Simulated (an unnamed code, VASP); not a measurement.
# Na5CoSO2: VASP beside the unnamed code, part 2 of 3

One calculation is typed for both programs; each brings its own data sets and cutoff. How far apart do they land?

VASP 6.6.1 and the unnamed code.

So far. Step 2 (unnamed code: single point, PBEsol): The run ends at a pressure of -1.46 GPa, with forces up to 0.48 eV/Å.

## 3. VASP: single point, PBEsol

Level of this step: PBEsol, spin-polarised from a ferromagnetic start (one magnetic atom a cell); plane waves and PAW (Co, S, Na, O) (VASP).

The same cell, functional, mesh and smearing now go to VASP, with its own data sets and cutoff.

Lines of VASP's logs that name or quote its potential files are left out.

Contents of INCAR:

```
SYSTEM = Na5CoSO2
PREC = Normal
ENCUT = 480
EDIFF = 1E-06
NELM = 150
ISMEAR = 0
SIGMA = 0.05
LREAL = .FALSE.
ALGO = Normal
GGA = PS
NBANDS = 23
ISPIN = 2
MAGMOM = 2 0 0 0 0 0 0 0 0
LMAXMIX = 4
LORBIT = 11
LWAVE = .FALSE.
LCHARG = .FALSE.
KPAR = 2
AMIX = 0.2
BMIX = 1E-04
AMIX_MAG = 0.8
BMIX_MAG = 1E-04
NEDOS = 1200
LASPH = .TRUE.
```

Contents of POSCAR:

```
Na5CoSO2
1.0
    4.5977000000      0.0000000000      0.0000000000
    0.0000000000      4.5977000000      0.0000000000
    0.0000000000      0.0000000000      8.0555000000
Co S Na O
1 1 5 2
Direct
    0.0000000000      0.0000000000      0.0000000000
    0.5000000000      0.5000000000      0.5000000000
    0.5000000000      0.0000000000      0.7442000000
    0.0000000000      0.5000000000      0.7442000000
    0.5000000000      0.0000000000      0.2558000000
    0.0000000000      0.5000000000      0.2558000000
    0.0000000000      0.0000000000      0.5000000000
    0.0000000000      0.0000000000      0.7813000000
    0.0000000000      0.0000000000      0.2187000000
```

Contents of KPOINTS:

```
Automatic mesh
0
Gamma
4 4 2
0 0 0
```

The projector-augmented-wave data sets are Co, S, Na and O (PBE family, release 64).

Started as:

```console
$ mpirun -np 2 vasp_std
```

Numbers of over 12 decimals in the logs are rounded to 6 here.

The log of the run:

```text
[banner, memory and clock lines left out]
running    2 mpi-ranks, on    1 nodes
 distrk:  each k-point on    1 cores,    2 groups
 distr:  one band on    1 cores,    1 groups

 POSCAR found type information on POSCAR CoS NaO
 POSCAR found :  4 types and       9 ions
|                                                                             |
|               ----> ADVICE to this user running VASP <----                  |
|                                                                             |
|     You enforced a specific xc type in the INCAR file but a different       |
|     [... a line on the potential file left out ...]
|     I HOPE YOU KNOW WHAT YOU ARE DOING!                                     |
|                                                                             |

 LDA part: xc-table for (Slater+PW92), standard interpolation
 POSCAR, INCAR and KPOINTS ok, starting setup
 FFT: planning ... GRIDC
 FFT: planning ... GRID_SOFT
 FFT: planning ... GRID
 WAVECAR not read
 entering main loop
       N       E                     dE             d eps       ncg     rms          rms(c)
DAV:   1     0.230554431020E+03    0.23055E+03   -0.11235E+04  1104   0.106E+03
DAV:   2     0.652442795002E+01   -0.22403E+03   -0.20769E+03  1209   0.259E+02
DAV:   3    -0.452304913212E+02   -0.51755E+02   -0.50713E+02  1695   0.120E+02
DAV:   4    -0.467749426036E+02   -0.15445E+01   -0.15400E+01  1328   0.223E+01
DAV:   5    -0.468148516727E+02   -0.39909E-01   -0.39900E-01  1541   0.390E+00    0.232E+01
DAV:   6    -0.420065642341E+02    0.48083E+01   -0.44636E+01  1560   0.600E+01    0.210E+01
DAV:   7    -0.400579386018E+02    0.19486E+01   -0.10782E+01  1630   0.464E+01    0.893E+00
DAV:   8    -0.396104309351E+02    0.44751E+00   -0.16335E+00  1487   0.813E+00    0.609E+00
DAV:   9    -0.394484869095E+02    0.16194E+00   -0.20347E-01  1704   0.509E+00    0.380E+00
DAV:  10    -0.393890498666E+02    0.59437E-01   -0.22854E-01  1390   0.361E+00    0.103E+00
DAV:  11    -0.393859049625E+02    0.31449E-02   -0.26242E-02  1659   0.170E+00    0.459E-01
DAV:  12    -0.393839866320E+02    0.19183E-02   -0.11550E-02  1338   0.500E-01    0.281E-01
DAV:  13    -0.393835656347E+02    0.42100E-03   -0.20142E-03  1497   0.330E-01    0.240E-01
DAV:  14    -0.393832886074E+02    0.27703E-03   -0.62274E-04  1360   0.230E-01    0.845E-02
DAV:  15    -0.393832820910E+02    0.65164E-05   -0.13460E-04  1478   0.104E-01    0.304E-02
DAV:  16    -0.393832781136E+02    0.39774E-05   -0.31783E-05  1629   0.455E-02    0.232E-02
DAV:  17    -0.393832777615E+02    0.35215E-06   -0.78958E-06  1434   0.150E-02
   1 F= -.39383278E+02 E0= -.39383278E+02  d E =-.154983E-11  mag=     2.0000
```

Parts of OUTCAR (step 3):

```text
ion  position               nearest neighbor table
   1  0.000  0.000  0.000-   8 1.76   9 1.76   5 3.09   6 3.09   3 3.09   4 3.09   4 3.09   6 3.09
                             3 3.09   5 3.09
   2  0.500  0.500  0.500-   3 3.03   4 3.03   5 3.03   6 3.03   3 3.03   5 3.03   4 3.03   6 3.03
                             7 3.25   7 3.25   7 3.25   7 3.25
   3  0.500  0.000  0.744-   8 2.32   8 2.32   2 3.03   2 3.03   7 3.03   7 3.03   1 3.09   1 3.09
                             4 3.25   4 3.25   4 3.25   4 3.25   5 3.93   5 4.12
   4  0.000  0.500  0.744-   8 2.32   8 2.32   2 3.03   7 3.03   7 3.03   2 3.03   1 3.09   1 3.09
                             3 3.25   3 3.25   3 3.25   3 3.25   6 3.93   6 4.12
   5  0.500  0.000  0.256-   9 2.32   9 2.32   2 3.03   2 3.03   7 3.03   7 3.03   1 3.09   1 3.09
                             6 3.25   6 3.25   6 3.25   6 3.25   3 3.93   3 4.12
   6  0.000  0.500  0.256-   9 2.32   9 2.32   2 3.03   7 3.03   7 3.03   2 3.03   1 3.09   1 3.09
                             5 3.25   5 3.25   5 3.25   5 3.25   4 3.93   4 4.12
   7  0.000  0.000  0.500-   8 2.27   9 2.27   5 3.03   6 3.03   3 3.03   4 3.03   4 3.03   6 3.03
                             3 3.03   5 3.03   2 3.25   2 3.25   2 3.25   2 3.25
   8  0.000  0.000  0.781-   1 1.76   7 2.27   4 2.32   3 2.32   4 2.32   3 2.32
   9  0.000  0.000  0.219-   1 1.76   7 2.27   6 2.32   5 2.32   6 2.32   5 2.32

  LATTYP: Found a simple tetragonal cell.
 ALAT       =     4.5977000000
 C/A-ratio  =     1.7520716880

 Subroutine GETGRP returns: Found 16 space group operations
 (whereof 16 operations were pure point group operations)

The static configuration has the point symmetry D_4h.

 Found     12 irreducible k-points:

   k-points           NKPTS =     12   k-points in BZ     NKDIM =     12   number of bands    NBANDS=     23

   dimension x,y,z NGX =    28 NGY =   28 NGZ =   48
   dimension x,y,z NGXF=    56 NGYF=   56 NGZF=   96

   ENCUT  =  480.0 eV  35.28 Ry    5.94 a.u.   8.21  8.21 14.39*2*pi/ulx,y,z

   NELECT =      32.0000    total number of electrons

 k-points in reciprocal lattice and weights: Automatic mesh
   0.00000000  0.00000000  0.00000000       0.031
   0.25000000  0.00000000  0.00000000       0.125
   0.50000000  0.00000000  0.00000000       0.062
   0.25000000  0.25000000  0.00000000       0.125
   0.50000000  0.25000000  0.00000000       0.125
   0.50000000  0.50000000  0.00000000       0.031
   0.00000000  0.00000000  0.50000000       0.031
   0.25000000  0.00000000  0.50000000       0.125
   0.50000000  0.00000000  0.50000000       0.062
   0.25000000  0.25000000  0.50000000       0.125
   0.50000000  0.25000000  0.50000000       0.125
   0.50000000  0.50000000  0.50000000       0.031

 average (electrostatic) potential at core
       1 -85.6760       2 -88.5062       3 -40.7959       4 -40.7959       5 -40.7959
       6 -40.7959       7 -41.1887       8 -72.8170       9 -72.8170

 E-fermi :   2.8034

 spin component 1
 k-point     1 :       0.0000    0.0000    0.0000
  band No.  band energies     occupation
    ...
     13       0.3707      1.00000
     14       1.1647      1.00000
     15       1.2122      1.00000
     16       1.2122      1.00000
     17       1.3374      1.00000
     18       3.1026      0.00000
     19       5.2128      0.00000
     20       6.0574      0.00000
     21       6.2085      0.00000
     22       7.9279      0.00000
    ...

 k-point     2 :       0.2500    0.0000    0.0000
  band No.  band energies     occupation
    ...
     13       0.3698      1.00000
     14       1.2160      1.00000
     15       1.2256      1.00000
     16       1.2291      1.00000
     17       1.3119      1.00000
     18       3.6345      0.00000
     19       5.1234      0.00000
     20       6.2081      0.00000
     21       6.3503      0.00000
     22       7.3694      0.00000
    ...

 k-point     3 :       0.5000    0.0000    0.0000
  band No.  band energies     occupation
    ...
     13       0.5681      1.00000
     14       1.2198      1.00000
     15       1.2561      1.00000
     16       1.2872      1.00000
     17       1.3414      1.00000
     18       3.6078      0.00000
     19       5.5272      0.00000
     20       5.5306      0.00000
     21       6.3068      0.00000
     22       7.5420      0.00000
    ...

 k-point     4 :       0.2500    0.2500    0.0000
  band No.  band energies     occupation
    ...
     13       0.5496      1.00000
     14       1.1466      1.00000
     15       1.2383      1.00000
     16       1.2666      1.00000
     17       1.2671      1.00000
     18       3.8412      0.00000
     19       5.8814      0.00000
     20       5.9392      0.00000
     21       6.5123      0.00000
     22       6.8360      0.00000
    ...

 k-point     5 :       0.5000    0.2500    0.0000
  band No.  band energies     occupation
    ...
     13       0.8376      1.00000
     14       1.1479      1.00000
     15       1.1778      1.00000
     16       1.2184      1.00000
     17       1.3500      1.00000
     18       3.9659      0.00000
     19       5.1340      0.00000
     20       6.3861      0.00000
     21       6.5592      0.00000
     22       6.7858      0.00000
    ...

 k-point     6 :       0.5000    0.5000    0.0000
  band No.  band energies     occupation
    ...
     13       1.0841      1.00000
     14       1.0841      1.00000
     15       1.0848      1.00000
     16       1.1523      1.00000
     17       1.3810      1.00000
     18       4.8734      0.00000
     19       5.1048      0.00000
     20       5.1048      0.00000
     21       5.2626      0.00000
     22       7.4112      0.00000
    ...

  Total       -1.6851837     -1.6851837     -3.8607646      0.0000000      0.0000000      0.0000000
  in kB      -15.8556512    -15.8556512    -36.3253783      0.0000000      0.0000000      0.0000000
  external PRESSURE =     -22.6788935 kB  Pullay stress =       0.0000000 kB

  energy-cutoff  :      480.00
  volume of cell :      170.28
      direct lattice vectors                 reciprocal lattice vectors
     4.597700000  0.000000000  0.000000000     0.217500054  0.000000000  0.000000000
     0.000000000  4.597700000  0.000000000     0.000000000  0.217500054  0.000000000
     0.000000000  0.000000000  8.055500000     0.000000000  0.000000000  0.124138787

 POSITION                                       TOTAL-FORCE (eV/Angst)
 -----------------------------------------------------------------------------------
      0.00000      0.00000      0.00000        -0.000000     -0.000000      0.000000
      2.29885      2.29885      4.02775        -0.000000     -0.000000      0.000000
      2.29885      0.00000      5.99490        -0.000000     -0.000000      0.158254
      0.00000      2.29885      5.99490        -0.000000     -0.000000      0.158254
      2.29885      0.00000      2.06060         0.000000     -0.000000     -0.158254
      0.00000      2.29885      2.06060        -0.000000      0.000000     -0.158254
      0.00000      0.00000      4.02775        -0.000000     -0.000000      0.000000
      0.00000      0.00000      6.29376        -0.000000      0.000000      0.351196
      0.00000      0.00000      1.76174         0.000000      0.000000     -0.351196
 -----------------------------------------------------------------------------------
    total drift:                               -0.000000      0.000000      0.000000

  FREE ENERGIE OF THE ION-ELECTRON SYSTEM (eV)
  ---------------------------------------------------
  free  energy   TOTEN  =       -39.3832777615 eV

  energy  without entropy=      -39.3832777615  energy(sigma->0) =      -39.38327776

 total charge
# of ion       s       p       d       tot
------------------------------------------
    1        0.524   0.466   7.277   8.267
    2        1.307   2.369   0.000   3.676
    3        0.063   0.047   0.000   0.110
    4        0.063   0.047   0.000   0.110
    5        0.063   0.047   0.000   0.110
    6        0.063   0.047   0.000   0.110
    7        0.062   0.048   0.000   0.110
    8        1.556   3.430   0.000   4.985
    9        1.556   3.430   0.000   4.985
--------------------------------------------------
tot          5.256   9.932   7.277  22.465

 magnetization (x)
# of ion       s       p       d       tot
------------------------------------------
    1        0.006   0.001   1.769   1.776
    2        0.000   0.001   0.000   0.002
    3       -0.001  -0.000   0.000  -0.001
    4       -0.001  -0.000   0.000  -0.001
    5       -0.001  -0.000   0.000  -0.001
    6       -0.001  -0.000   0.000  -0.001
    7       -0.000   0.000   0.000  -0.000
    8        0.001   0.140   0.000   0.141
    9        0.001   0.140   0.000   0.141
--------------------------------------------------
tot          0.004   0.281   1.769   2.054

[... 6 further parts left out ...]
```

The data set Na keeps the semicore shell frozen, which is cheaper and a little less accurate.

## 4. Side by side

Known differences besides the potentials themselves: the data sets hold 80 valence electrons in the unnamed code (default PAW (the set named soft_2) files) and 32 in VASP; the cutoff is 420 eV in the unnamed code and 480 eV in VASP (PREC = Normal); the unnamed code makes its cores anew for this functional, VASP keeps those of its PBE data sets; site moments are counted in spheres of each program's own size. Total energies have different zeros and are not compared.

Compared:

```
                                        quantity  unnamed  VASP  difference
                                  pressure (GPa)   -1.46  -2.27       +0.80
pressure without the unnamed code's Pulay correction (GPa)   -1.64  -2.27       +0.63
                          gap on the k mesh (eV)   0.567  0.524      +0.043
                               total moment (μB)    2.00   2.00        0.00
                              moment on Co1 (μB)    1.61   1.78       -0.16
                               moment on O8 (μB)    0.14   0.14        0.00
                               moment on O9 (μB)    0.14   0.14        0.00
```

Forces (eV/Å; atoms numbered as in POSCAR):

```
atom       unnamed x, y, z          VASP x, y, z
 Co1   0.000, 0.000, 0.000   0.000, 0.000, 0.000
  S2   0.000, 0.000, 0.000   0.000, 0.000, 0.000
 Na3   0.000, 0.000, 0.150   0.000, 0.000, 0.158
 Na4   0.000, 0.000, 0.150   0.000, 0.000, 0.158
 Na5  0.000, 0.000, -0.150  0.000, 0.000, -0.158
 Na6  0.000, 0.000, -0.150  0.000, 0.000, -0.158
 Na7   0.000, 0.000, 0.000   0.000, 0.000, 0.000
  O8   0.000, 0.000, 0.476   0.000, 0.000, 0.351
  O9  0.000, 0.000, -0.476  0.000, 0.000, -0.351
```

The forces differ by 34 meV/Å r.m.s., which is 30.1 % of the r.m.s. force of 0.11 eV/Å (both taken over all components). A gap on the mesh is an upper bound, since the band edges may lie between its points. The unnamed code's pressure holds a Pulay correction of 0.18 GPa; VASP's holds none.

## 5. Further runs

Further runs change the set-up of one program: the unnamed code's method, potentials or start, or VASP's data sets, cutoff or form of LDA. The table gives the unnamed code less VASP for each quantity, since a change that brings one quantity closer may part another.

```
                                        run  r.m.s. force difference (meV/Å)  pressure (GPa)  gap on the k mesh (eV)  total moment (μB)  pressure without the unnamed code's Pulay correction (GPa)
                                   as above                               34            0.80                   0.043                  0                                              0.63
                       cores kept as stored                               34            0.81                   0.044                  0                                              0.63
  unnamed's larger PAW set (cutoff 1000 eV)                               44            0.79                   0.095                  0
norm-conserving potentials (cutoff 1306 eV)                               52            0.75                   0.017                  0
```

Wall times of the further runs, in the table's order: the unnamed code 6.1 s, the unnamed code 26 s and the unnamed code 41 s, on 4 threads of Arm Neoverse V1, shared host.

## 6. VASP: single point, PBEsol, DFT+U

A single point gives forces, pressure and levels at one fixed geometry, so differences don't come from the geometry; what else differs is listed under the comparison.

Changes to INCAR since step 3:

```diff
@@ -13,2 +13,9 @@
 MAGMOM = 2 0 0 0 0 0 0 0 0
+LDAU = .TRUE.
+LDAUTYPE = 2
+LDAUL = 2 -1 -1 -1
+LDAUU = 4 0 0 0
+LDAUJ = 0 0 0 0
+LDAUPRINT = 1
+LASPH = .TRUE.
 LMAXMIX = 4
@@ -23,2 +30 @@
 NEDOS = 1200
-LASPH = .TRUE.
```

POSCAR is that of step 3.

KPOINTS is that of step 3.

Started as:

```console
$ mpirun -np 2 vasp_std
```

The log of the run:

```text
[banner, memory and clock lines left out]
running    2 mpi-ranks, on    1 nodes
[...]
[... a notice as in an earlier step ...]

 LDA part: xc-table for (Slater+PW92), standard interpolation
 POSCAR, INCAR and KPOINTS ok, starting setup
[...]
entering main loop
       N       E                     dE             d eps       ncg     rms          rms(c)
DAV:   1     0.232449320297E+03    0.23245E+03   -0.11325E+04  1104   0.107E+03
DAV:   2     0.843711863934E+01   -0.22401E+03   -0.20773E+03  1223   0.258E+02
DAV:   3    -0.414787010246E+02   -0.49916E+02   -0.49097E+02  1605   0.121E+02
DAV:   4    -0.429548332954E+02   -0.14761E+01   -0.14733E+01  1363   0.233E+01
[...]
DAV:  15    -0.373895496105E+02   -0.78090E-05   -0.56964E-05  1592   0.594E-02    0.239E-02
DAV:  16    -0.373895486458E+02    0.96469E-06   -0.18233E-05  1684   0.437E-02    0.103E-02
DAV:  17    -0.373895495494E+02   -0.90364E-06   -0.48192E-06  1308   0.156E-02
   1 F= -.37389550E+02 E0= -.37389550E+02  d E =-.502985E-12  mag=     2.0000
```

(Continued in part 3 of 3.)

[Lines on the potential files, build, host, timing and source positions are cut from VASP's logs without a mark.]

[Logs are printed without paths, hosts, clocks, repeated set-up lines and the standing remarks that a program may print on its own settings, such as how far it seeks lower states.]

[Hosts, paths, dates, database ids (printed as entryN), source tags and the programs' standing remarks are cut or masked in the printed files.]
